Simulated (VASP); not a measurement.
# FeCo (Wairauite) (Pm-3m) in VASP: notebook

Runs on FeCo (Wairauite). Level: PBE. Tasks: single point.

Program: VASP 6.6.1. These are calculated values, not measurements. Logs are shortened: lines on timing, memory, paths and dates and some standing lists are left out, and cuts for length are marked.

**1. The cell of the first run**

The structure is cubic, space group Pm-3m (No. 221). Conventional cell: a = 2.857 Å, b = 2.857 Å, c = 2.857 Å, α = 90.00°, β = 90.00°, γ = 90.00°. Within 3.3 Å of Fe (site symmetry m-3m) lie 8 Co at 2.47 Å and 6 Fe at 2.86 Å. Co (site symmetry m-3m) has 8 Fe at 2.47 Å and 6 Co at 2.86 Å within 3.3 Å.

**2. Single point, PBE, collinear spin, ferromagnetic start**

File INCAR:

```
SYSTEM = FeCo
ALGO = Normal
EDIFF = 1E-6
ENCUT = 520
GGA = PE
ISIF = 2
ISMEAR = -1
ISPIN = 2
LASPH = .True.
LCHARG = .False.
LMAXMIX = 4
LORBIT = 11
LREAL = .False.
LWAVE = .False.
MAGMOM = 0.7665 0.5475
NBANDS = 20
NELM = 150
NUPDOWN = 1.314
PREC = Accurate
SIGMA = 0.05
```

File KPOINTS:

```
k-points
0
Gamma
  13 13 13
  0 0 0
```

File POSCAR:

```
FeCo
1.0
    2.8570000000      0.0000000000      0.0000000000
    0.0000000000      2.8570000000      0.0000000000
    0.0000000000      0.0000000000      2.8570000000
Fe Co
1 1
Direct
    0.5000000000      0.5000000000      0.5000000000
    0.0000000000      0.0000000000      0.0000000000
```

Potentials or basis: VASP PAW PBE potentials, release 64 (Fe, Co).

The run is started by

```sh
$ cat potpaw_PBE.64/Fe/POTCAR potpaw_PBE.64/Co/POTCAR > POTCAR
$ mpirun -np 1 vasp_std > vasp.out
```

OUTCAR:

```text
SYSTEM = FeCo
   EDIFF = 1E-6
   ENCUT = 520
   GGA = PE
   ISIF = 2
   ISMEAR = -1
   ISPIN = 2
   LASPH = .True.
   LORBIT = 11
   LREAL = .False.
   NELM = 150
   NUPDOWN = 1.314
   PREC = Accurate

 ion  position               nearest neighbor table
   1  0.500  0.500  0.500-   2 2.47   2 2.47   2 2.47   2 2.47   2 2.47   2 2.47   2 2.47   2 2.47

   2  0.000  0.000  0.000-   1 2.47   1 2.47   1 2.47   1 2.47   1 2.47   1 2.47   1 2.47   1 2.47

  LATTYP: Found a simple cubic cell.
 ALAT       =     2.8570000000

  Lattice vectors:

 A1 = (   2.8570000000,   0.0000000000,   0.0000000000)
 A2 = (   0.0000000000,   2.8570000000,   0.0000000000)
 A3 = (   0.0000000000,   0.0000000000,   2.8570000000)

Analysis of symmetry for initial positions (statically):
=====================================================================
 Subroutine PRICEL returns:
 Original cell was already a primitive cell.

 Routine SETGRP: Setting up the symmetry group for a
 simple cubic supercell.

 Subroutine GETGRP returns: Found 48 space group operations
[... 9 lines left out ...]

 Routine SETGRP: Setting up the symmetry group for a
 simple cubic supercell.

 Subroutine GETGRP returns: Found 48 space group operations
 (whereof 48 operations were pure point group operations)
 out of a pool of 48 trial point group operations.

The dynamic configuration has the point symmetry O_h .

Analysis of structural, dynamic, and magnetic symmetry:
=====================================================================
 Subroutine PRICEL returns:
 Original cell was already a primitive cell.

 Routine SETGRP: Setting up the symmetry group for a
 simple cubic supercell.

 Subroutine GETGRP returns: Found 48 space group operations
 (whereof 48 operations were pure point group operations)
 out of a pool of 48 trial point group operations.

The overall configuration has the point symmetry O_h .

 Subroutine INISYM returns: Found 48 space group operations
[... 5 lines left out ...]
                                     Primitive cell

  volume of cell :      23.3201

  direct lattice vectors                    reciprocal lattice vectors
     2.857000000  0.000000000  0.000000000     0.350017501  0.000000000  0.000000000
     0.000000000  2.857000000  0.000000000     0.000000000  0.350017501  0.000000000
     0.000000000  0.000000000  2.857000000     0.000000000  0.000000000  0.350017501

  length of vectors
     2.857000000  2.857000000  2.857000000     0.350017501  0.350017501  0.350017501

  position of ions in fractional coordinates (direct lattice)
     0.500000000  0.500000000  0.500000000
     0.000000000  0.000000000  0.000000000

  ion indices of the primitive-cell ions
   primitive index   ion index
                 1           1
                 2           2

----------------------------------------------------------------------------------------

 KPOINTS: k-points

Automatic generation of k-mesh.
 Grid dimensions read from file:
 generate k-points for:   13   13   13

 Generating k-lattice:

  Cartesian coordinates                     Fractional coordinates (reciprocal lattice)
     0.026924423  0.000000000  0.000000000     0.076923077  0.000000000  0.000000000
     0.000000000  0.026924423  0.000000000     0.000000000  0.076923077  0.000000000
     0.000000000  0.000000000  0.026924423     0.000000000  0.000000000  0.076923077

  Length of vectors
     0.026924423  0.026924423  0.026924423

  Shift w.r.t. Gamma in fractional coordinates (k-lattice)
     0.000000000  0.000000000  0.000000000

 Subroutine IBZKPT returns following result:
 ===========================================

 Found     84 irreducible k-points:

 Following reciprocal coordinates:
            Coordinates               Weight
  0.000000  0.000000  0.000000      1.000000
  0.076923  0.000000  0.000000      6.000000
  0.153846  0.000000  0.000000      6.000000
  0.230769  0.000000  0.000000      6.000000
  0.307692  0.000000  0.000000      6.000000
  0.384615  0.000000  0.000000      6.000000
[... 16 lines left out ...]
  0.307692  0.307692  0.000000     12.000000
  0.384615  0.307692  0.000000     24.000000
 [... further k-points ...]
   k-points           NKPTS =     84   k-points in BZ     NKDIM =     84   number of bands    NBANDS=     20
   number of dos      NEDOS =    301   number of ions     NIONS =      2
   total plane-waves  NPLWV =  13824
   dimension x,y,z NGX =    24 NGY =   24 NGZ =   24
   dimension x,y,z NGXF=    48 NGYF=   48 NGZF=   48
   ions per type =               1   1
   NGX,Y,Z   is equivalent  to a cutoff of  13.97, 13.97, 13.97 a.u.
   NGXF,Y,Z  is equivalent  to a cutoff of  27.93, 27.93, 27.93 a.u.
 SYSTEM =  FeCo
   PREC   = accura    normal or accurate (medium, high low for compatibility)
   ISTART =      0    job   : 0-new  1-cont  2-samecut
   ICHARG =      2    charge: 1-file 2-atom 10-const
   ISPIN  =      2    spin polarized calculation?
   LNONCOLLINEAR =      F non collinear calculations
   LSORBIT =      F    spin-orbit coupling
   LASPH  =      T    aspherical Exc in radial PAW
   ENCUT  =  520.0 eV  38.22 Ry    6.18 a.u.   5.31  5.31  5.31*2*pi/ulx,y,z
   NELM   =    150;   NELMIN=  2; NELMDL= -5     # of ELM steps
   EDIFF  = 0.1E-05   stopping-criterion for ELM
   LREAL  =      F    real-space projection
   EDIFFG = 0.1E-04   stopping-criterion for IOM
   NSW    =      0    number of steps for IOM
   IBRION =     -1    ionic relax: 0-MD 1-quasi-New 2-CG
   NFREE  =      0    steps in history (QN), initial steepest desc. (CG)
   ISIF   =      2    stress and relaxation
   ISYM   =      2    0-nonsym 1-usesym 2-fastsym
   POTIM  = 0.5000    time-step for ionic-motion
   TEBEG  =    0.0;   TEEND  =   0.0 temperature during run
   PSTRESS=    0.0 pullay stress
   NELECT =      17.0000    total number of electrons
   NUPDOWN=       1.3140    fix difference up-down
   EMIN   =  10.00;   EMAX   =-10.00  energy-range for DOS
   EFERMI =   0.00;   METHOD = LEGACY
   ISMEAR =    -1;   SIGMA  =   0.05  broadening in eV -4-tet -1-fermi 0-gaus
   EFERMI_NEDOS =   21; number of points for ismear=-14 and -15
   IALGO  =     38    algorithm
   IMIX   =      4    mixing-type and parameters
     AMIX     =   0.40;   BMIX     =  1.00
     AMIX_MAG =   1.60;   BMIX_MAG =  1.00
  volume/ion in A,a.u.               =      11.66        78.69
  Fermi-wavevector in a.u.,A,eV,Ry     =   1.473378  2.784281 29.536115  2.170843
  Thomas-Fermi vector in A             =   2.588279
   LORBIT       =     11    0 simple, 1 ext, 2 COOP (PROOUT), +10 PAW based schemes
   GGA     = PE    functional components
   LHFCALC =     F    Hartree Fock is set to
   AEXX    =    0.0000 exact exchange contribution
   IVDW    =     0    specifies the selected vdW correction
   LEPSILON=     F    determine dielectric tensor
   LRPA    =     F    only Hartree local field effects (RPA)
 spin polarized calculation
  energy-cutoff  :      520.00
  volume of cell :       23.32
 maximum number of plane-waves:       647
 NGX is ok and might be reduce to    24
   NGX = 11   NGY = 11   NGZ = 11

 number of electron      16.9999995 magnetization       1.3139999

 Free energy of the ion-electron system (eV)
  ---------------------------------------------------
  ext. energy  EPLUGINS =         0.00000000
  ---------------------------------------------------
  free energy    TOTEN  =       -14.39978409 eV

  energy without entropy =      -14.35739725  energy(sigma->0) =      -14.37859067

 E-fermi :   7.6045     XC(G=0): -13.0057

 val. band max:        7.6036997150   @ k =   0.4615   0.4615   0.0000
 cond. band min:       7.1927097466   @ k =   0.4615   0.3846   0.3846
 fundamental gap:     -0.4109899684
 Fermi energy:         7.1782091635

 spin component 1

 k-point     1 :       0.0000    0.0000    0.0000
  band No.  band energies     occupation
      1      -0.9370      1.00000
      2       3.0643      1.00000
      3       3.0644      1.00000
      4       5.4633      1.00000
      5       5.4633      1.00000
      6       5.4633      1.00000
[... 12 lines left out ...]
     19      32.2557      0.00000
     20      32.2557      0.00000

 k-point     2 :       0.0769    0.0000    0.0000
  band No.  band energies     occupation
      1      -0.8177      1.00000
      2       3.1107      1.00000
      3       3.1130      1.00000
      4       5.4602      1.00000
      5       5.4602      1.00000
      6       5.4921      1.00000
[... 12 lines left out ...]
     19      32.1218      0.00000
     20      32.1218      0.00000

 k-point     3 :       0.1538    0.0000    0.0000
  band No.  band energies     occupation
      1      -0.4653      1.00000
      2       3.2365      1.00000
      3       3.2564      1.00000
      4       5.4546      1.00000
      5       5.4546      1.00000
      6       5.5761      1.00000
[... 12 lines left out ...]
     19      31.5012      0.00000
     20      31.5012      0.00000

 k-point     4 :       0.2308    0.0000    0.0000
  band No.  band energies     occupation
      1       0.1024      1.00000
      2       3.4010      1.00000
      3       3.4860      1.00000
      4       5.4562      1.00000
      5       5.4562      1.00000
      6       5.7082      1.00000
[... 429 lines left out ...]
 k-point    23 :       0.3077    0.3077    0.0000
  band No.  band energies     occupation
      1       2.1322      1.00000
      2       3.5312      1.00000
      3       4.5917      1.00000
      4       4.7932      1.00000
      5       5.2831      1.00000
      6       5.3453      1.00000
[... 12 lines left out ...]
     19      30.8365      0.00000
     20      32.6055      0.00000

 k-point    24 :       0.3846    0.3077    0.0000
  band No.  band energies     occupation
      1       2.5752      1.00000
      2       3.3844      1.00000
      3       4.7233      1.00000
      4       4.9469      1.00000
      5       5.0251      1.00000
      6       5.5768      1.00000
[... 12 lines left out ...]
     19      31.3988      0.00000
     20      33.9233      0.00000

 [... further k-points ...]

 spin component 2

 k-point     1 :       0.0000    0.0000    0.0000
  band No.  band energies     occupation
      1      -0.9555      1.00000
      2       3.8822      1.00000
      3       3.8823      1.00000
      4       5.9520      1.00000
      5       5.9520      1.00000
      6       5.9520      1.00000
[... 12 lines left out ...]
     19      32.0940      0.00000
     20      32.0940      0.00000

 k-point     2 :       0.0769    0.0000    0.0000
  band No.  band energies     occupation
      1      -0.8360      1.00000
      2       3.9240      1.00000
      3       3.9362      1.00000
      4       5.9495      1.00000
      5       5.9495      1.00000
      6       5.9838      1.00000
[... 12 lines left out ...]
     19      31.9743      0.00000
     20      31.9743      0.00000

 k-point     3 :       0.1538    0.0000    0.0000
  band No.  band energies     occupation
      1      -0.4826      1.00000
      2       4.0323      1.00000
      3       4.0957      1.00000
      4       5.9464      1.00000
      5       5.9465      1.00000
      6       6.0776      1.00000
[... 12 lines left out ...]
     19      31.4124      0.00000
     20      31.4124      0.00000

 k-point     4 :       0.2308    0.0000    0.0000
  band No.  band energies     occupation
      1       0.0889      1.00000
      2       4.1535      1.00000
      3       4.3531      1.00000
      4       5.9552      1.00000
      5       5.9552      1.00000
      6       6.2282      1.00000
[... 429 lines left out ...]
 k-point    23 :       0.3077    0.3077    0.0000
  band No.  band energies     occupation
      1       2.2078      1.00000
      2       4.1138      1.00000
      3       5.2212      1.00000
      4       5.3810      1.00000
      5       5.7478      1.00000
      6       5.8859      1.00000
[... 12 lines left out ...]
     19      30.8038      0.00000
     20      32.6262      0.00000

 k-point    24 :       0.3846    0.3077    0.0000
  band No.  band energies     occupation
      1       2.7395      1.00000
      2       3.8722      1.00000
      3       5.1459      1.00000
      4       5.4641      1.00000
      5       5.7539      1.00000
      6       6.0718      1.00000
[... 12 lines left out ...]
     19      31.4005      0.00000
     20      34.0425      0.00000

 [... further k-points ...]

------------------------ aborting loop because EDIFF is reached ----------------------------------------

  FORCE on cell =-STRESS in cart. coord.  units (eV):
  Direction    XX          YY          ZZ          XY          YZ          ZX
  --------------------------------------------------------------------------------------
  -------------------------------------------------------------------------------------
  Total       -2.7169969     -2.7169969     -2.7169969      0.0000000     -0.0000000     -0.0000000
  in kB     -186.6676292   -186.6676292   -186.6676292      0.0000000     -0.0000000     -0.0000000
  external PRESSURE =    -186.6676292 kB  Pullay stress =       0.0000000 kB

 VOLUME and BASIS-vectors are now :
 -----------------------------------------------------------------------------
  energy-cutoff  :      520.00
  volume of cell :       23.32
      direct lattice vectors                 reciprocal lattice vectors
     2.857000000  0.000000000  0.000000000     0.350017501  0.000000000  0.000000000
     0.000000000  2.857000000  0.000000000     0.000000000  0.350017501  0.000000000
     0.000000000  0.000000000  2.857000000     0.000000000  0.000000000  0.350017501

 POSITION                                       TOTAL-FORCE (eV/Angst)
 -----------------------------------------------------------------------------------
      1.42850      1.42850      1.42850         0.000000      0.000000      0.000000
      0.00000      0.00000      0.00000         0.000000      0.000000      0.000000
 -----------------------------------------------------------------------------------
    total drift:                                0.000000      0.000000     -0.000000

  FREE ENERGIE OF THE ION-ELECTRON SYSTEM (eV)
  ---------------------------------------------------
  free  energy   TOTEN  =       -14.3997840885 eV

  energy  without entropy=      -14.3573972464  energy(sigma->0) =      -14.37859067

 total charge

# of ion       s       p       d       tot
------------------------------------------
    1        0.449   0.482   6.231   7.162
    2        0.472   0.480   7.233   8.184
--------------------------------------------------
tot          0.921   0.962  13.463  15.346

 magnetization (x)

# of ion       s       p       d       tot
------------------------------------------
    1       -0.011  -0.033   0.390   0.347
    2        0.004  -0.026   1.023   1.001
--------------------------------------------------
tot         -0.007  -0.059   1.413   1.347
```

Wall time 2 min (1 thread of AMD EPYC 7R13 (Zen 3), shared host); peak memory 0.16 GiB.

What came out:

| Property | Result |
| --- | --- |
| Free energy | -14.3998 eV |
| Pressure | -18.7 GPa |
| Net moment | 1.31 μB per cell |
| Site moments | Fe +0.35; Co +1.00 μB |
| Valence electrons inside the program's atomic spheres | Fe 7.16; Co 8.18 |

Caveat: the total moment is fixed, so each spin has its own Fermi level.

**3. Single point, PBE, collinear spin, ferromagnetic start**

File INCAR:

```
PREC     = Accurate       # precision mode
ENCUT    = 520            # plane-wave cutoff, eV
EDIFF    = 1E-6           # SCF threshold, eV
ISMEAR   = -1             # smearing method
SIGMA    = 0.05           # smearing width, eV
LREAL    = False          # projectors in reciprocal space
LASPH    = True           # aspherical terms in the spheres
NELM     = 150            # most SCF steps
ALGO     = Normal         # electronic algorithm
ISIF     = 2              # what is computed and relaxed
LWAVE    = False          # write WAVECAR
LCHARG   = False          # write CHGCAR
ISPIN    = 2              # spin polarisation
MAGMOM   = 2.82 1.83      # initial moments
LORBIT   = 11             # projections on sites
LMAXMIX  = 4              # l up to which the mixer works
GGA      = PE             # functional
NBANDS   = 20             # bands
```

File KPOINTS:

```
Automatic mesh
0
Gamma
  13 13 13
```

POSCAR is that of step 2.

Potentials or basis: VASP PAW PBE potentials, release 64 (Fe, Co).

The run is started by

```sh
$ cat potpaw_PBE.64/Fe/POTCAR potpaw_PBE.64/Co/POTCAR > POTCAR
$ mpirun -np 1 vasp_std > vasp.out
```

Wall time 71 s (1 thread of AMD EPYC 7R13 (Zen 3), shared host); peak memory 0.16 GiB.

It converged, with:

- Free energy: -15.4057 eV
- Pressure: -2.9 GPa
- Net moment: 4.53 μB per cell
- Site moments: Fe +2.79; Co +1.76 μB
- Valence electrons inside the program's atomic spheres: Fe 7.12; Co 8.21

Levels at points of the mesh, in eV from the Fermi level:
Spin up:
| k point | band 7 | band 8 | band 9 | band 10 | band 11 | band 12 | band 13 | band 14 | band 15 | band 16 |
| --- | --- | --- | --- | --- | --- | --- | --- | --- | --- | --- |
| (0.00, 0.00, 0.00) | -2.04 | -2.04 | -0.95 | -0.95 | -0.95 | 8.99 | 8.99 | 8.99 | 14.53 | 14.53 |
Spin down:
```csv
k point,band 2,band 3,band 4,band 5,band 6,band 7,band 8,band 9,band 10,band 11
"(0.00, 0.00, 0.00)",-3.45,-3.45,-1.17,-1.17,-1.17,0.78,0.78,1.46,1.46,1.46
```
